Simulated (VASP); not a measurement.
# LiGa (Fd-3m) in VASP: further runs

Runs on LiGa. Level: PBEsol. Tasks: single point.

Everything below comes from runs of VASP 6.6.1. Logs are shortened: lines on timing, memory, paths and dates and some standing lists are left out, and cuts for length are marked.

**1. The cell of the first run**

It takes space group Fd-3m (No. 227, cubic). Conventional cell: a = 6.086 Å, b = 6.086 Å, c = 6.086 Å, α = 90.00°, β = 90.00°, γ = 90.00°. Li (site symmetry -43m) is surrounded by 4 Li at 2.64 Å and 4 Ga at 2.64 Å. Ga (site symmetry -43m) is surrounded by 4 Li at 2.64 Å and 4 Ga at 2.64 Å.

**2. Single point, PBEsol (volume scaled by 0.96)**

Contents of INCAR:

```
SYSTEM = LiGa
PREC     = Accurate       ! precision mode
ENCUT    = 520            ! plane-wave cutoff, eV
EDIFF    = 1E-7           ! SCF threshold, eV
ISMEAR   = -1             ! smearing method
SIGMA    = 0.05           ! smearing width, eV
LREAL    = .FALSE.        ! projectors in reciprocal space
LASPH    = .TRUE.         ! aspherical terms in the spheres
NELM     = 80             ! most SCF steps
ALGO     = Normal         ! electronic algorithm
ISIF     = 2              ! what is computed and relaxed
LWAVE    = .FALSE.        ! write WAVECAR
LCHARG   = .FALSE.        ! write CHGCAR
GGA      = PS             ! functional
NBANDS   = 24             ! bands
```

Contents of KPOINTS:

```
regular mesh
0
G
  12 12 12
  0 0 0
```

Contents of POSCAR:

```
LiGa
1.0
    0.0000000000      3.0428124573      3.0428124573
    3.0428124573      0.0000000000      3.0428124573
    3.0428124573      3.0428124573      0.0000000000
Li Ga
2 2
Direct
    0.0000000000      0.0000000000      0.0000000000
    0.2500000000      0.2500000000      0.2500000000
    0.5000000000      0.5000000000      0.5000000000
    0.7500000000      0.7500000000      0.7500000000
```

Potentials or basis: VASP PAW PBE potentials, release 64 (Li_sv, Ga_d).

Command:

```bash
$ cat potpaw_PBE.64/Li_sv/POTCAR potpaw_PBE.64/Ga_d/POTCAR > POTCAR
$ mpirun -np 1 vasp_std > vasp.out
```

OUTCAR:

```text
SYSTEM = LiGa
   PREC = Accurate
   ENCUT = 520
   EDIFF = 1E-7
   ISMEAR = -1
   LREAL = .FALSE.
   LASPH = .TRUE.
   NELM = 80
   ISIF = 2
   GGA = PS

 ion  position               nearest neighbor table
   1  0.000  0.000  0.000-   4 2.64   4 2.64   4 2.64   4 2.64
   2  0.250  0.250  0.250-   3 2.64   3 2.64   3 2.64   3 2.64
   3  0.500  0.500  0.500-   2 2.64   2 2.64   2 2.64   2 2.64   4 2.64   4 2.64   4 2.64   4 2.64

   4  0.750  0.750  0.750-   3 2.64   3 2.64   3 2.64   1 2.64   3 2.64   1 2.64   1 2.64   1 2.64

  LATTYP: Found a face centered cubic cell.
 ALAT       =     6.0856249146

  Lattice vectors:

 A1 = (   0.0000000000,   3.0428124573,   3.0428124573)
 A2 = (   3.0428124573,   0.0000000000,   3.0428124573)
 A3 = (   3.0428124573,   3.0428124573,   0.0000000000)

Analysis of symmetry for initial positions (statically):
=====================================================================
 Subroutine PRICEL returns:
 Original cell was already a primitive cell.

 Routine SETGRP: Setting up the symmetry group for a
 face centered cubic supercell.

 Subroutine GETGRP returns: Found 48 space group operations
 (whereof 24 operations were pure point group operations)
 out of a pool of 48 trial point group operations.

The static configuration has the point symmetry T_d .
 The point group associated with its full space group is O_h .

Analysis of symmetry for dynamics (positions and initial velocities):
=====================================================================
 Subroutine PRICEL returns:
 Original cell was already a primitive cell.

 Routine SETGRP: Setting up the symmetry group for a
 face centered cubic supercell.

 Subroutine GETGRP returns: Found 48 space group operations
 (whereof 24 operations were pure point group operations)
 out of a pool of 48 trial point group operations.

The dynamic configuration has the point symmetry T_d .
 The point group associated with its full space group is O_h .

 Subroutine INISYM returns: Found 48 space group operations
 (whereof 24 operations are pure point group operations),
 and found     1 'primitive' translations

----------------------------------------------------------------------------------------

                                     Primitive cell

  volume of cell :      56.3450

  direct lattice vectors                    reciprocal lattice vectors
     0.000000000  3.042812457  3.042812457    -0.164321662  0.164321662  0.164321662
     3.042812457  0.000000000  3.042812457     0.164321662 -0.164321662  0.164321662
     3.042812457  3.042812457  0.000000000     0.164321662  0.164321662 -0.164321662

  length of vectors
     4.303186645  4.303186645  4.303186645     0.284613467  0.284613467  0.284613467

  position of ions in fractional coordinates (direct lattice)
     0.000000000  0.000000000  0.000000000
     0.250000000  0.250000000  0.250000000
     0.500000000  0.500000000  0.500000000
     0.750000000  0.750000000  0.750000000

  ion indices of the primitive-cell ions
   primitive index   ion index
                 1           1
                 2           2
                 3           3
                 4           4

----------------------------------------------------------------------------------------

 KPOINTS: regular mesh

Automatic generation of k-mesh.
 Grid dimensions read from file:
 generate k-points for:   12   12   12

 Generating k-lattice:

  Cartesian coordinates                     Fractional coordinates (reciprocal lattice)
    -0.013693472  0.013693472  0.013693472     0.083333333  0.000000000  0.000000000
     0.013693472 -0.013693472  0.013693472     0.000000000  0.083333333  0.000000000
     0.013693472  0.013693472 -0.013693472     0.000000000  0.000000000  0.083333333

  Length of vectors
     0.023717789  0.023717789  0.023717789

  Shift w.r.t. Gamma in fractional coordinates (k-lattice)
     0.000000000  0.000000000  0.000000000

 Subroutine IBZKPT returns following result:
 ===========================================

 Found     72 irreducible k-points:

 Following reciprocal coordinates:
            Coordinates               Weight
  0.000000  0.000000  0.000000      1.000000
  0.083333  0.000000  0.000000      8.000000
  0.166667  0.000000  0.000000      8.000000
  0.250000  0.000000  0.000000      8.000000
  0.333333  0.000000  0.000000      8.000000
  0.416667  0.000000  0.000000      8.000000
[... 16 lines left out ...]
  0.500000  0.166667  0.000000     24.000000
 -0.416667  0.166667  0.000000     24.000000
 [... further k-points ...]
   k-points           NKPTS =     72   k-points in BZ     NKDIM =     72   number of bands    NBANDS=     24
   number of dos      NEDOS =    301   number of ions     NIONS =      4
   total plane-waves  NPLWV =  32768
   dimension x,y,z NGX =    32 NGY =   32 NGZ =   32
   dimension x,y,z NGXF=    64 NGYF=   64 NGZF=   64
   ions per type =               2   2
   NGX,Y,Z   is equivalent  to a cutoff of  12.36, 12.36, 12.36 a.u.
   NGXF,Y,Z  is equivalent  to a cutoff of  24.73, 24.73, 24.73 a.u.
 SYSTEM =  LiGa
   PREC   = accura    normal or accurate (medium, high low for compatibility)
   ISTART =      0    job   : 0-new  1-cont  2-samecut
   ICHARG =      2    charge: 1-file 2-atom 10-const
   ISPIN  =      1    spin polarized calculation?
   LNONCOLLINEAR =      F non collinear calculations
   LSORBIT =      F    spin-orbit coupling
   LASPH  =      T    aspherical Exc in radial PAW
   ENCUT  =  520.0 eV  38.22 Ry    6.18 a.u.   8.00  8.00  8.00*2*pi/ulx,y,z
   NELM   =     80;   NELMIN=  2; NELMDL= -5     # of ELM steps
   EDIFF  = 0.1E-06   stopping-criterion for ELM
   LREAL  =      F    real-space projection
   EDIFFG = 0.1E-05   stopping-criterion for IOM
   NSW    =      0    number of steps for IOM
   IBRION =     -1    ionic relax: 0-MD 1-quasi-New 2-CG
   NFREE  =      0    steps in history (QN), initial steepest desc. (CG)
   ISIF   =      2    stress and relaxation
   ISYM   =      2    0-nonsym 1-usesym 2-fastsym
   POTIM  = 0.5000    time-step for ionic-motion
   TEBEG  =    0.0;   TEEND  =   0.0 temperature during run
   PSTRESS=    0.0 pullay stress
   NELECT =      32.0000    total number of electrons
   NUPDOWN=      -1.0000    fix difference up-down
   EMIN   =  10.00;   EMAX   =-10.00  energy-range for DOS
   EFERMI =   0.00;   METHOD = LEGACY
   ISMEAR =    -1;   SIGMA  =   0.05  broadening in eV -4-tet -1-fermi 0-gaus
   EFERMI_NEDOS =   21; number of points for ismear=-14 and -15
   IALGO  =     38    algorithm
   IMIX   =      4    mixing-type and parameters
     AMIX     =   0.40;   BMIX     =  1.00
     AMIX_MAG =   1.60;   BMIX_MAG =  1.00
  volume/ion in A,a.u.               =      14.09        95.06
  Fermi-wavevector in a.u.,A,eV,Ry     =   1.355729  2.561957 25.007533  1.838002
  Thomas-Fermi vector in A             =   2.482792
   LORBIT       =      0    0 simple, 1 ext, 2 COOP (PROOUT), +10 PAW based schemes
   GGA     = PS    functional components
   LHFCALC =     F    Hartree Fock is set to
   AEXX    =    0.0000 exact exchange contribution
   IVDW    =     0    specifies the selected vdW correction
   LEPSILON=     F    determine dielectric tensor
   LRPA    =     F    only Hartree local field effects (RPA)
 non-spin polarized calculation
  energy-cutoff  :      520.00
  volume of cell :       56.35
 maximum number of plane-waves:      1540
   NGX = 17   NGY = 17   NGZ = 17

 number of electron      31.9999954 magnetization

 Free energy of the ion-electron system (eV)
  ---------------------------------------------------
  ext. energy  EPLUGINS =         0.00000000
  ---------------------------------------------------
  free energy    TOTEN  =       -11.99782992 eV

  energy without entropy =      -11.99214214  energy(sigma->0) =      -11.99498603

 E-fermi :   5.8423     XC(G=0): -10.4280

 val. band max:        5.8339573126   @ k =   0.4167   0.4167   0.0000
 cond. band min:       5.8511494086   @ k =   0.0833   0.0000   0.0000
 fundamental gap:      0.0171920959
 Fermi energy:         5.8422617991

 k-point     1 :       0.0000    0.0000    0.0000
  band No.  band energies     occupation
      1     -40.9007      2.00000
      2     -40.8355      2.00000
      3      -9.8687      2.00000
      4      -9.8687      2.00000
      5      -9.8687      2.00000
      6      -9.8436      2.00000
[... 16 lines left out ...]
     23      10.0494      0.00000
     24      11.4187      0.00000

 k-point     2 :       0.0833    0.0000    0.0000
  band No.  band energies     occupation
      1     -40.8998      2.00000
      2     -40.8363      2.00000
      3      -9.8770      2.00000
      4      -9.8770      2.00000
      5      -9.8674      2.00000
      6      -9.8331      2.00000
[... 16 lines left out ...]
     23      10.1819      0.00000
     24      11.6292      0.00000

 k-point     3 :       0.1667    0.0000    0.0000
  band No.  band energies     occupation
      1     -40.8974      2.00000
      2     -40.8388      2.00000
      3      -9.8875      2.00000
      4      -9.8875      2.00000
      5      -9.8642      2.00000
      6      -9.8167      2.00000
[... 16 lines left out ...]
     23      10.4509      0.00000
     24      12.4166      0.00000

 k-point     4 :       0.2500    0.0000    0.0000
  band No.  band energies     occupation
      1     -40.8937      2.00000
      2     -40.8424      2.00000
      3      -9.8937      2.00000
      4      -9.8937      2.00000
      5      -9.8602      2.00000
      6      -9.8043      2.00000
[... 16 lines left out ...]
     23      11.2814      0.00000
     24      13.9417      0.00000

 k-point     5 :       0.3333    0.0000    0.0000
  band No.  band energies     occupation
      1     -40.8894      2.00000
      2     -40.8465      2.00000
      3      -9.8953      2.00000
      4      -9.8953      2.00000
      5      -9.8569      2.00000
      6      -9.7988      2.00000
[... 451 lines left out ...]
 k-point    22 :       0.4167    0.1667    0.0000
  band No.  band energies     occupation
      1     -40.8852      2.00000
      2     -40.8507      2.00000
      3      -9.9156      2.00000
      4      -9.8923      2.00000
      5      -9.8529      2.00000
      6      -9.7861      2.00000
[... 16 lines left out ...]
     23      13.6779      0.00000
     24      15.4903      0.00000

 k-point    23 :       0.5000    0.1667    0.0000
  band No.  band energies     occupation
      1     -40.8820      2.00000
      2     -40.8539      2.00000
      3      -9.9177      2.00000
      4      -9.8977      2.00000
      5      -9.8413      2.00000
      6      -9.7762      2.00000
[... 16 lines left out ...]
     23      14.3104      0.00000
     24      15.0896      0.00000

 k-point    24 :      -0.4167    0.1667    0.0000
  band No.  band energies     occupation
      1     -40.8814      2.00000
      2     -40.8544      2.00000
      3      -9.9160      2.00000
      4      -9.9037      2.00000
      5      -9.8327      2.00000
      6      -9.7782      2.00000
[... 16 lines left out ...]
     23      13.4324      0.00000
     24      16.3354      0.00000

 [... further k-points ...]
[... 5 lines left out ...]
  --------------------------------------------------------------------------------------
  -------------------------------------------------------------------------------------
  Total        0.6123628      0.6123628      0.6123628     -0.0000000     -0.0000000      0.0000000
  in kB       17.4126076     17.4126076     17.4126076     -0.0000000     -0.0000000      0.0000000
  external PRESSURE =      17.4126076 kB  Pullay stress =       0.0000000 kB

 VOLUME and BASIS-vectors are now :
 -----------------------------------------------------------------------------
  energy-cutoff  :      520.00
  volume of cell :       56.35
      direct lattice vectors                 reciprocal lattice vectors
     0.000000000  3.042812457  3.042812457    -0.164321662  0.164321662  0.164321662
     3.042812457  0.000000000  3.042812457     0.164321662 -0.164321662  0.164321662
     3.042812457  3.042812457  0.000000000     0.164321662  0.164321662 -0.164321662

 POSITION                                       TOTAL-FORCE (eV/Angst)
 -----------------------------------------------------------------------------------
      0.00000      0.00000      0.00000        -0.000000     -0.000000     -0.000000
      1.52141      1.52141      1.52141         0.000000      0.000000      0.000000
      3.04281      3.04281      3.04281         0.000000      0.000000      0.000000
      4.56422      4.56422      4.56422        -0.000000     -0.000000     -0.000000
 -----------------------------------------------------------------------------------
    total drift:                               -0.000000     -0.000000      0.000000

  FREE ENERGIE OF THE ION-ELECTRON SYSTEM (eV)
  ---------------------------------------------------
  free  energy   TOTEN  =       -11.9978299190 eV

  energy  without entropy=      -11.9921421417  energy(sigma->0) =      -11.99498603
```

It took 39 s on 1 thread of Intel Xeon Platinum 8488C (Sapphire Rapids), shared host; peak memory 0.22 GiB.

What came out:

```
Free energy            : -11.9978 eV
Band gap on the k mesh : none (metal or under the smearing width)
```

Levels at points of the mesh, in eV from the Fermi level:
| k point | band 14 | band 15 | band 16 | band 17 | band 18 | band 19 |
| --- | --- | --- | --- | --- | --- | --- |
| (0.00, 0.00, 0.00) | 0.41 | 0.41 | 0.41 | 0.86 | 0.93 | 0.93 |
| (0.50, 0.00, 0.00) | -6.59 | -1.17 | -1.17 | 0.03 | 0.80 | 0.80 |
| (0.50, 0.50, 0.00) | -7.51 | -3.54 | -3.54 | -0.02 | -0.02 | 7.68 |

Caveat: the cutoff is under 1.25 times the usual one of these potentials, so pressure, stress and relaxed cells hold a basis-set (Pulay) error; the PAW data sets were made with another functional, which shifts forces and pressure a little.

**3. Single point, PBEsol (volume scaled by 0.99)**

Contents of INCAR:

```
PREC = Accurate
ENCUT = 520
EDIFF = 1E-6
ISMEAR = -1
SIGMA = 0.05
LREAL = F
LASPH = T
NELM = 100
ALGO = Normal
ISIF = 2
LWAVE = F
LCHARG = F
GGA = PS
NBANDS = 24
```

Contents of KPOINTS:

```
Automatic mesh
0
Gamma
  12 12 12
```

Contents of POSCAR:

```
LiGa
1.0
    0.0000000000      3.0741838694      3.0741838694
    3.0741838694      0.0000000000      3.0741838694
    3.0741838694      3.0741838694      0.0000000000
Li Ga
2 2
Direct
    0.0000000000      0.0000000000      0.0000000000
    0.2500000000      0.2500000000      0.2500000000
    0.5000000000      0.5000000000      0.5000000000
    0.7500000000      0.7500000000      0.7500000000
```

Potentials or basis: VASP PAW PBE potentials, release 64 (Li_sv, Ga_d).

Command:

```bash
$ cat potpaw_PBE.64/Li_sv/POTCAR potpaw_PBE.64/Ga_d/POTCAR > POTCAR
$ mpirun -np 1 vasp_std > vasp.out
```

Run time: 32 s. Hardware: 1 thread of Intel Xeon Platinum 8488C (Sapphire Rapids), shared host; peak memory 0.22 GiB.

It converged, with:

| Property | Result |
| --- | --- |
| Free energy | -12.0093 eV |
| Band gap on the k mesh | none (metal or under the smearing width) |

Levels at points of the mesh, in eV from the Fermi level:
| k point | band 14 | band 15 | band 16 | band 17 | band 18 | band 19 |
| --- | --- | --- | --- | --- | --- | --- |
| (0.00, 0.00, 0.00) | 0.44 | 0.44 | 0.44 | 0.66 | 0.97 | 0.97 |
| (0.50, 0.00, 0.00) | -6.44 | -1.10 | -1.10 | -0.05 | 0.85 | 0.85 |
| (0.50, 0.50, 0.00) | -7.37 | -3.40 | -3.40 | -0.02 | -0.02 | 7.54 |

Caveat: the cutoff is under 1.25 times the usual one of these potentials, so pressure, stress and relaxed cells hold a basis-set (Pulay) error; the PAW data sets were made with another functional, which shifts forces and pressure a little.
